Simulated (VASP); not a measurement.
# TiRh (P4/mmm) in VASP: a series of runs

TiRh is run at these levels: PBEsol; tasks: single point.

All numbers are computed with VASP 6.6.1; they aren't measurements. Logs are shortened: lines on timing, memory, paths and dates and some standing lists are left out, and cuts for length are marked.

### Step 1. The cell of the first run

The structure is tetragonal, space group P4/mmm (No. 123). The conventional cell has a = 2.689 Å, b = 2.689 Å, c = 3.350 Å, α = 90.00°, β = 90.00°, γ = 90.00°. Within 3.4 Å of Ti (site symmetry 4/mmm) lie 8 Rh at 2.53 Å and 6 Ti at 2.69 to 3.35 Å. Rh (site symmetry 4/mmm) has 8 Ti at 2.53 Å and 6 Rh at 2.69 to 3.35 Å within 3.4 Å.

### Step 2. Single point, PBEsol (strain -0.1000 x Voigt [1, 1, 0, 0, 0, 0])

File INCAR:

```
ALGO     = Fast           # electronic algorithm
EDIFF    = 1E-6           # SCF threshold, eV
ENCUT    = 520            # plane-wave cutoff, eV
GGA      = PS             # functional
ISIF     = 2              # what is computed and relaxed
ISMEAR   = 0              # smearing method
LASPH    = True           # aspherical terms in the spheres
LCHARG   = True           # write CHGCAR
LELF     = True           # ELF
LREAL    = False          # projectors in reciprocal space
LVHAR    = True         
LWAVE    = False          # write WAVECAR
NBANDS   = 20             # bands
NELM     = 100            # most SCF steps
PREC     = Accurate       # precision mode
SIGMA    = 0.15           # smearing width, eV
```

File KPOINTS:

```
k-points
0
Gamma
  16 16 14
```

File POSCAR:

```
TiRh
1.0
    2.6892000000      0.0000000000      0.0000000000
    0.0000000000      2.6892000000      0.0000000000
    0.0000000000      0.0000000000      3.3500000000
Ti Rh
1 1
Direct
    0.5000000000      0.5000000000      0.5000000000
    0.0000000000      0.0000000000      0.0000000000
```

Potentials or basis: VASP PAW PBE potentials, release 64 (Ti_sv, Rh_pv).

On the command line:

```bash
$ cat potpaw_PBE.64/Ti_sv/POTCAR potpaw_PBE.64/Rh_pv/POTCAR > POTCAR
$ mpirun -np 1 vasp_std > vasp.out
```

OUTCAR:

```text
EDIFF = 1E-6
   ENCUT = 520
   GGA = PS
   ISIF = 2
   ISMEAR = 0
   LASPH = True
   LREAL = False
   NELM = 100
   PREC = Accurate

 ion  position               nearest neighbor table
   1  0.500  0.500  0.500-   2 2.53   2 2.53   2 2.53   2 2.53   2 2.53   2 2.53   2 2.53   2 2.53

   2  0.000  0.000  0.000-   1 2.53   1 2.53   1 2.53   1 2.53   1 2.53   1 2.53   1 2.53   1 2.53

  LATTYP: Found a simple tetragonal cell.
 ALAT       =     2.6892000000
 C/A-ratio  =     1.2457236353

  Lattice vectors:

 A1 = (   2.6892000000,   0.0000000000,   0.0000000000)
 A2 = (   0.0000000000,   2.6892000000,   0.0000000000)
 A3 = (   0.0000000000,   0.0000000000,   3.3500000000)

Analysis of symmetry for initial positions (statically):
=====================================================================
 Subroutine PRICEL returns:
 Original cell was already a primitive cell.

 Routine SETGRP: Setting up the symmetry group for a
 simple tetragonal supercell.

 Subroutine GETGRP returns: Found 16 space group operations
 (whereof 16 operations were pure point group operations)
 out of a pool of 16 trial point group operations.

The static configuration has the point symmetry D_4h.

Analysis of symmetry for dynamics (positions and initial velocities):
=====================================================================
 Subroutine PRICEL returns:
 Original cell was already a primitive cell.

 Routine SETGRP: Setting up the symmetry group for a
 simple tetragonal supercell.

 Subroutine GETGRP returns: Found 16 space group operations
 (whereof 16 operations were pure point group operations)
 out of a pool of 16 trial point group operations.

The dynamic configuration has the point symmetry D_4h.

 Subroutine INISYM returns: Found 16 space group operations
 (whereof 16 operations are pure point group operations),
 and found     1 'primitive' translations

----------------------------------------------------------------------------------------

                                     Primitive cell

  volume of cell :      24.2265

  direct lattice vectors                    reciprocal lattice vectors
     2.689200000  0.000000000  0.000000000     0.371857802  0.000000000  0.000000000
     0.000000000  2.689200000  0.000000000     0.000000000  0.371857802  0.000000000
     0.000000000  0.000000000  3.350000000     0.000000000  0.000000000  0.298507463

  length of vectors
     2.689200000  2.689200000  3.350000000     0.371857802  0.371857802  0.298507463

  position of ions in fractional coordinates (direct lattice)
     0.500000000  0.500000000  0.500000000
     0.000000000  0.000000000  0.000000000

  ion indices of the primitive-cell ions
   primitive index   ion index
                 1           1
                 2           2

----------------------------------------------------------------------------------------

 KPOINTS: k-points

Automatic generation of k-mesh.
 Grid dimensions read from file:
 generate k-points for:   16   16   14

 Generating k-lattice:

  Cartesian coordinates                     Fractional coordinates (reciprocal lattice)
     0.023241113  0.000000000  0.000000000     0.062500000  0.000000000  0.000000000
     0.000000000  0.023241113  0.000000000     0.000000000  0.062500000  0.000000000
     0.000000000  0.000000000  0.021321962     0.000000000  0.000000000  0.071428571

  Length of vectors
     0.023241113  0.023241113  0.021321962

  Shift w.r.t. Gamma in fractional coordinates (k-lattice)
     0.000000000  0.000000000  0.000000000

 Subroutine IBZKPT returns following result:
 ===========================================

 Found    360 irreducible k-points:

 Following reciprocal coordinates:
            Coordinates               Weight
  0.000000  0.000000  0.000000      1.000000
  0.062500  0.000000  0.000000      4.000000
  0.125000  0.000000  0.000000      4.000000
  0.187500  0.000000  0.000000      4.000000
  0.250000  0.000000  0.000000      4.000000
  0.312500  0.000000  0.000000      4.000000
[... 16 lines left out ...]
  0.437500  0.125000  0.000000      8.000000
  0.500000  0.125000  0.000000      4.000000
 [... further k-points ...]
   k-points           NKPTS =    360   k-points in BZ     NKDIM =    360   number of bands    NBANDS=     20
   number of dos      NEDOS =    301   number of ions     NIONS =      2
   total plane-waves  NPLWV =  11200
   dimension x,y,z NGX =    20 NGY =   20 NGZ =   28
   dimension x,y,z NGXF=    40 NGYF=   40 NGZF=   56
   ions per type =               1   1
   NGX,Y,Z   is equivalent  to a cutoff of  12.36, 12.36, 13.90 a.u.
   NGXF,Y,Z  is equivalent  to a cutoff of  24.73, 24.73, 27.79 a.u.
 SYSTEM =  unknown system
   PREC   = accura    normal or accurate (medium, high low for compatibility)
   ISTART =      0    job   : 0-new  1-cont  2-samecut
   ICHARG =      2    charge: 1-file 2-atom 10-const
   ISPIN  =      1    spin polarized calculation?
   LNONCOLLINEAR =      F non collinear calculations
   LSORBIT =      F    spin-orbit coupling
   LASPH  =      T    aspherical Exc in radial PAW
   ENCUT  =  520.0 eV  38.22 Ry    6.18 a.u.   5.00  5.00  6.23*2*pi/ulx,y,z
   NELM   =    100;   NELMIN=  2; NELMDL= -5     # of ELM steps
   EDIFF  = 0.1E-05   stopping-criterion for ELM
   LREAL  =      F    real-space projection
   EDIFFG = 0.1E-04   stopping-criterion for IOM
   NSW    =      0    number of steps for IOM
   IBRION =     -1    ionic relax: 0-MD 1-quasi-New 2-CG
   NFREE  =      0    steps in history (QN), initial steepest desc. (CG)
   ISIF   =      2    stress and relaxation
   ISYM   =      2    0-nonsym 1-usesym 2-fastsym
   POTIM  = 0.5000    time-step for ionic-motion
   TEBEG  =    0.0;   TEEND  =   0.0 temperature during run
   PSTRESS=    0.0 pullay stress
   NELECT =      27.0000    total number of electrons
   NUPDOWN=      -1.0000    fix difference up-down
   EMIN   =  10.00;   EMAX   =-10.00  energy-range for DOS
   EFERMI =   0.00;   METHOD = LEGACY
   ISMEAR =     0;   SIGMA  =   0.15  broadening in eV -4-tet -1-fermi 0-gaus
   EFERMI_NEDOS =   21; number of points for ismear=-14 and -15
   IALGO  =     68    algorithm
   IMIX   =      4    mixing-type and parameters
     AMIX     =   0.40;   BMIX     =  1.00
     AMIX_MAG =   1.60;   BMIX_MAG =  1.00
  volume/ion in A,a.u.               =      12.11        81.74
  Fermi-wavevector in a.u.,A,eV,Ry     =   1.697328  3.207485 39.197323  2.880922
  Thomas-Fermi vector in A             =   2.778029
   LORBIT       =      0    0 simple, 1 ext, 2 COOP (PROOUT), +10 PAW based schemes
   GGA     = PS    functional components
   LHFCALC =     F    Hartree Fock is set to
   AEXX    =    0.0000 exact exchange contribution
   IVDW    =     0    specifies the selected vdW correction
   LEPSILON=     F    determine dielectric tensor
   LRPA    =     F    only Hartree local field effects (RPA)
 non-spin polarized calculation
 RMM-DIIS sequential band-by-band and
 Gauss-broadening in eV      SIGMA  =   0.15
  energy-cutoff  :      520.00
  volume of cell :       24.23
 maximum number of plane-waves:       668
   NGX = 11   NGY = 11   NGZ = 13

 number of electron      27.0000003 magnetization

 Free energy of the ion-electron system (eV)
  ---------------------------------------------------
  ext. energy  EPLUGINS =         0.00000000
  ---------------------------------------------------
  free energy    TOTEN  =       -17.27808574 eV

  energy without entropy =      -17.25300440  energy(sigma->0) =      -17.26554507

 E-fermi :  13.5840     XC(G=0): -14.2708

 val. band max:       13.5824206536   @ k =   0.4375   0.1250   0.4286
 cond. band min:      13.5839947233   @ k =   0.2500   0.0625   0.2857
 fundamental gap:      0.0015740698
 Fermi energy:        13.5839590240

 k-point     1 :       0.0000    0.0000    0.0000
  band No.  band energies     occupation
      1     -43.0059      2.00000
      2     -33.4175      2.00000
      3     -33.1400      2.00000
      4     -33.1400      2.00000
      5     -19.3186      2.00000
      6     -18.9945      2.00000
[... 12 lines left out ...]
     19      19.8475      0.00000
     20      26.6833      0.00000

 k-point     2 :       0.0625    0.0000    0.0000
  band No.  band energies     occupation
      1     -43.0022      2.00000
      2     -33.4153      2.00000
      3     -33.1552      2.00000
      4     -33.1385      2.00000
      5     -19.3179      2.00000
      6     -19.0267      2.00000
[... 12 lines left out ...]
     19      20.4634      0.00000
     20      26.2940      0.00000

 k-point     3 :       0.1250    0.0000    0.0000
  band No.  band energies     occupation
      1     -42.9920      2.00000
      2     -33.4089      2.00000
      3     -33.1983      2.00000
      4     -33.1340      2.00000
      5     -19.3157      2.00000
      6     -19.1179      2.00000
[... 12 lines left out ...]
     19      21.6856      0.00000
     20      25.2894      0.00000

 k-point     4 :       0.1875    0.0000    0.0000
  band No.  band energies     occupation
      1     -42.9766      2.00000
      2     -33.3994      2.00000
      3     -33.2624      2.00000
      4     -33.1274      2.00000
      5     -19.3125      2.00000
      6     -19.2526      2.00000
[... 12 lines left out ...]
     19      23.1005      0.00000
     20      24.0028      0.00000

 k-point     5 :       0.2500    0.0000    0.0000
  band No.  band energies     occupation
      1     -42.9585      2.00000
      2     -33.3882      2.00000
      3     -33.3373      2.00000
      4     -33.1196      2.00000
      5     -19.4089      2.00000
      6     -19.3088      2.00000
[... 12 lines left out ...]
     19      22.6571      0.00000
     20      24.6080      0.00000
[... 353 lines left out ...]
      6     -19.2933      2.00000
[... 12 lines left out ...]
     19      21.9031      0.00000
     20      26.3717      0.00000

 k-point    22 :       0.3750    0.1250    0.0000
  band No.  band energies     occupation
      1     -42.9087      2.00000
      2     -33.4707      2.00000
      3     -33.3605      2.00000
      4     -33.1665      2.00000
      5     -19.6687      2.00000
      6     -19.2882      2.00000
[... 12 lines left out ...]
     19      20.6600      0.00000
     20      27.8210      0.00000

 k-point    23 :       0.4375    0.1250    0.0000
  band No.  band energies     occupation
      1     -42.8980      2.00000
      2     -33.5124      2.00000
      3     -33.3543      2.00000
      4     -33.1625      2.00000
      5     -19.7514      2.00000
      6     -19.2847      2.00000
[... 12 lines left out ...]
     19      19.7304      0.00000
     20      29.2598      0.00000

 k-point    24 :       0.5000    0.1250    0.0000
  band No.  band energies     occupation
      1     -42.8943      2.00000
      2     -33.5270      2.00000
      3     -33.3521      2.00000
      4     -33.1611      2.00000
      5     -19.7803      2.00000
      6     -19.2835      2.00000
[... 12 lines left out ...]
     19      19.3632      0.00000
     20      29.9904      0.00000

 [... further k-points ...]
[... 5 lines left out ...]
  --------------------------------------------------------------------------------------
  -------------------------------------------------------------------------------------
  Total        8.5453651      8.5453651      7.0625042      0.0000000      0.0000000     -0.0000000
  in kB      565.1323812    565.1323812    467.0660355      0.0000000      0.0000000     -0.0000000
  external PRESSURE =     532.4435993 kB  Pullay stress =       0.0000000 kB

 VOLUME and BASIS-vectors are now :
 -----------------------------------------------------------------------------
  energy-cutoff  :      520.00
  volume of cell :       24.23
      direct lattice vectors                 reciprocal lattice vectors
     2.689200000  0.000000000  0.000000000     0.371857802  0.000000000  0.000000000
     0.000000000  2.689200000  0.000000000     0.000000000  0.371857802  0.000000000
     0.000000000  0.000000000  3.350000000     0.000000000  0.000000000  0.298507463

 POSITION                                       TOTAL-FORCE (eV/Angst)
 -----------------------------------------------------------------------------------
      1.34460      1.34460      1.67500         0.000000      0.000000      0.000000
      0.00000      0.00000      0.00000         0.000000      0.000000      0.000000
 -----------------------------------------------------------------------------------
    total drift:                               -0.000000      0.000000      0.000000

  FREE ENERGIE OF THE ION-ELECTRON SYSTEM (eV)
  ---------------------------------------------------
  free  energy   TOTEN  =       -17.2780857450 eV

  energy  without entropy=      -17.2530044039  energy(sigma->0) =      -17.26554507
```

Run time: 4 min. Hardware: 1 thread of Intel Xeon Platinum 8259CL at 2.50GHz (Skylake/Cascade Lake), shared host; peak memory 0.28 GiB.

Results:

```yaml
Free_energy: -17.2781 eV
Pressure: 53.2 GPa
Band_gap_on_the_k_mesh: zero (an odd number of electrons rules out a gap without spin polarisation)
```

Stress tensor (GPa, compression positive):
```
56.51  0.00  0.00
 0.00 56.51  0.00
 0.00  0.00 46.71
```

Caveat: the cell differs from its parent crystal (strain -0.1000 x Voigt [1, 1, 0, 0, 0, 0]); the cell stands under pressure; the PAW data sets were made with another functional, which shifts forces and pressure a little.

### Step 3. Single point, PBEsol (strain -0.0750 x Voigt [1, 1, 0, 0, 0, 0])

File INCAR:

```
ALGO = Fast ; EDIFF = 1E-7
ENCUT = 520 ; GGA = PS
ISIF = 2 ; ISMEAR = 0
LASPH = T ; LCHARG = F
LREAL = F ; LWAVE = F
NBANDS = 20 ; NELM = 60
PREC = Accurate ; SIGMA = 0.15
```

KPOINTS is that of step 2.

File POSCAR:

```
TiRh
1.0
    2.7639000000      0.0000000000      0.0000000000
    0.0000000000      2.7639000000      0.0000000000
    0.0000000000      0.0000000000      3.3500000000
Ti Rh
1 1
Direct
    0.5000000000      0.5000000000      0.5000000000
    0.0000000000      0.0000000000      0.0000000000
```

Potentials or basis: VASP PAW PBE potentials, release 64 (Ti_sv, Rh_pv).

On the command line:

```bash
$ cat potpaw_PBE.64/Ti_sv/POTCAR potpaw_PBE.64/Rh_pv/POTCAR > POTCAR
$ mpirun -np 1 vasp_std > vasp.out
```

It took 5.7 min on 1 thread of Intel Xeon Platinum 8259CL at 2.50GHz (Skylake/Cascade Lake), shared host; peak memory 0.3 GiB.

It converged, with:

```yaml
Free_energy: -17.6636 eV
Pressure: 32.6 GPa
Band_gap_on_the_k_mesh: zero (an odd number of electrons rules out a gap without spin polarisation)
```

Stress tensor (GPa, compression positive):
```
34.66  0.00  0.00
 0.00 34.66  0.00
 0.00  0.00 28.54
```

Levels at points of the mesh, in eV from the Fermi level:
```
           k point  band 9  band 10  band 11  band 12  band 13  band 14  band 15  band 16  band 17  band 18
(0.00, 0.00, 0.00)   -6.22    -5.94    -2.68    -2.68    -1.35     0.09     1.76     3.37     3.56     3.56
(0.50, 0.00, 0.00)   -4.23    -3.69    -3.15    -2.48    -1.66    -1.07    -0.52     1.03     2.14     2.46
(0.50, 0.50, 0.00)   -5.74    -5.15    -5.15     0.25     1.53     2.57     2.57     3.13     3.77     3.77
(0.00, 0.00, 0.50)   -5.04    -4.21    -2.17    -2.17    -1.62    -0.99    -0.85     1.40     1.40     2.25
(0.50, 0.00, 0.50)   -5.80    -3.41    -3.17    -1.96     0.61     0.85     0.90     1.04     3.30     3.67
(0.50, 0.50, 0.50)   -4.19    -4.19    -2.57    -1.54    -1.54    -1.16     0.27     2.67     3.99    10.55
```

Caveat: the cell differs from its parent crystal (strain -0.0750 x Voigt [1, 1, 0, 0, 0, 0]); the cell stands under pressure; the PAW data sets were made with another functional, which shifts forces and pressure a little.

(Part 1 of 2 ends here.)
